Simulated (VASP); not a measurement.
# GaN: convergence, GW0, energies updated in G on PBE

GaN, F-43m (no. 216), 2 atoms in the cell. PBE, GW; PAW potentials Ga_d_GW, N_GW (PBE set). VASP 6.6.1.

Wanted: quasiparticle gap at the zone centre within 0.1 eV; correction of the gap between the band edges on the mesh within 0.1 eV.

GW scheme: evGW0; Orbital cutoff (eV): 500; Frequency points: 48.

Correction of the gap between the band edges on the mesh: the quasiparticle gap less the starting one, each between the band edges on the mesh, wherever they lie.

POSCAR:
```
GaN
1.0
    0.0000000000      2.2535006075      2.2535006075
    2.2535006075      0.0000000000      2.2535006075
    2.2535006075      2.2535006075      0.0000000000
Ga N
1 1
Direct
    0.0000000000      0.0000000000      0.0000000000
    0.2500000000      0.2500000000      0.2500000000
```

The series start from Iterations: 4; Levels updated: filled + 8; Response cutoff (eV): 130; Band count (at most all that the basis holds): filled + 0.8 x plane waves under ENCUTGW; k mesh: 2 2 2. Each series keeps the choices made before it, and each single choice may use up half of a tolerance. Times cover all steps of a run.

## Iterations

| Iterations | Quasiparticle gap at the zone centre (eV) | Correction of the gap between the band edges on the mesh (eV) | Time (s) |
|---|---|---|---|
| 1 | 2.24 | 0.76 | 5.6 |
| 2 | 2.38 | 0.89 | 6.5 |
| 3 | 2.41 | 0.92 | 7.5 |
| 4 | 2.41 | 0.92 | 8.0 |
| 6 (reference) | 2.41 | 0.92 | 9.6 |

Chosen: 2, the loosest value from which every tighter one stays within half of the tolerance.

## Levels updated

| Levels updated | Quasiparticle gap at the zone centre (eV) | Correction of the gap between the band edges on the mesh (eV) | Time (s) |
|---|---|---|---|
| filled + 2 | 2.38 | 0.89 | 5.9 |
| filled + 4 | 2.38 | 0.89 | 6.0 |
| filled + 8 | 2.38 | 0.89 | 6.5 |
| filled + 16 | 2.38 | 0.89 | 6.7 |
| filled + 32 (reference) | 2.38 | 0.90 | 7.7 |

Chosen: filled + 2.

## Response cutoff (eV)

| Response cutoff (eV) | Quasiparticle gap at the zone centre (eV) | Correction of the gap between the band edges on the mesh (eV) | Time (s) |
|---|---|---|---|
| 50 | 2.20 | 0.71 | 4.9 |
| 100 | 2.32 | 0.83 | 5.3 |
| 130 | 2.38 | 0.89 | 5.9 |
| 150 | 2.40 | 0.91 | 6.2 |
| 200 (reference) | 2.44 | 0.95 | 7.6 |

Chosen: 150.

## Band count (at most all that the basis holds)

| Band count (at most all that the basis holds) | Quasiparticle gap at the zone centre (eV) | Correction of the gap between the band edges on the mesh (eV) | Time (s) |
|---|---|---|---|
| filled + 0.15 x plane waves under ENCUTGW | 2.32 | 0.83 | 5.3 |
| filled + 0.4 x plane waves under ENCUTGW | 2.36 | 0.87 | 5.7 |
| filled + 0.8 x plane waves under ENCUTGW | 2.40 | 0.91 | 6.2 |
| filled + 1.5 x plane waves under ENCUTGW | 2.40 | 0.91 | 7.4 |
| filled + 2.0 x plane waves under ENCUTGW (reference) | 2.40 | 0.91 | 8.2 |

Chosen: filled + 0.4 x plane waves under ENCUTGW.

## k mesh

| k mesh | Quasiparticle gap at the zone centre (eV) | Correction of the gap between the band edges on the mesh (eV) | Time (s) |
|---|---|---|---|
| 2 2 2 | 2.36 | 0.87 | 5.7 |
| 3 3 3 | 2.77 | 1.11 | 8.4 |
| 4 4 4 (reference) | 2.92 | 1.22 | 20 |

Chosen: 4 4 4; the next looser run is off by more than half of the tolerance, so convergence isn't shown beyond this value.

A joint check of all choices isn't shown.

## The input

INCAR.step1:
```
SYSTEM = GaN
  PREC = Accurate
  ENCUT = 500
  ISMEAR = 0
  SIGMA = 0.05
  LASPH = .TRUE.
  LREAL = .FALSE.
  GGA = PE
  ALGO = Normal
  EDIFF = 1E-8
  NELM = 150
  LWAVE = .TRUE.
  LCHARG = .FALSE.
```

INCAR.step2, as INCAR.step1 but for:
```
- ALGO = Normal
- NELM = 150
+ ALGO = Exact
+ NELM = 1
+ ISTART = 1
+ NBANDS = 44
+ LOPTICS = .TRUE.
```

INCAR.step3:
```
SYSTEM = GaN
  PREC = Accurate
  ENCUT = 500
  ISMEAR = 0
  SIGMA = 0.05
  LASPH = .TRUE.
  LREAL = .FALSE.
  GGA = PE
  ALGO = EVGW0
  NBANDS = 44
  NBANDSGW = 11
  ENCUTGW = 150
  NOMEGA = 48
  PRECFOCK = Fast
  ISTART = 1
  LWAVE = .FALSE.
  LCHARG = .FALSE.
  NELMGW = 2
```

KPOINTS:
```
Automatic mesh
0
Gamma
  4 4 4
  0 0 0
```

Commands (each step's output is kept before the next begins):
```
cat potpaw_PBE.64/Ga_d_GW/POTCAR potpaw_PBE.64/N_GW/POTCAR > POTCAR
cp INCAR.step1 INCAR
mpirun -np 4 vasp_std > vasp.out
cp INCAR.step2 INCAR
mpirun -np 4 vasp_std > vasp.out
cp INCAR.step3 INCAR
mpirun -np 4 vasp_std > vasp.out
```

Limits: the sum over empty states is short: their number is 0.4 times that of the plane waves under the response cutoff; the gap still moves by 0.17 eV in the last iteration.

The chosen input took VASP 6.6.1 20 s on 4 cores (AMD EPYC 9R45 (Zen 5)), a shared host.

## An input that fails: LOPTICS left out

It runs to its end, but against the unchanged starting input it is off by 6.64 eV in the quasiparticle gap at the zone centre, 6.64 eV in the correction of the gap between the band edges on the mesh.

Changes against the starting input:
```
(step 2)
- LOPTICS = True
```
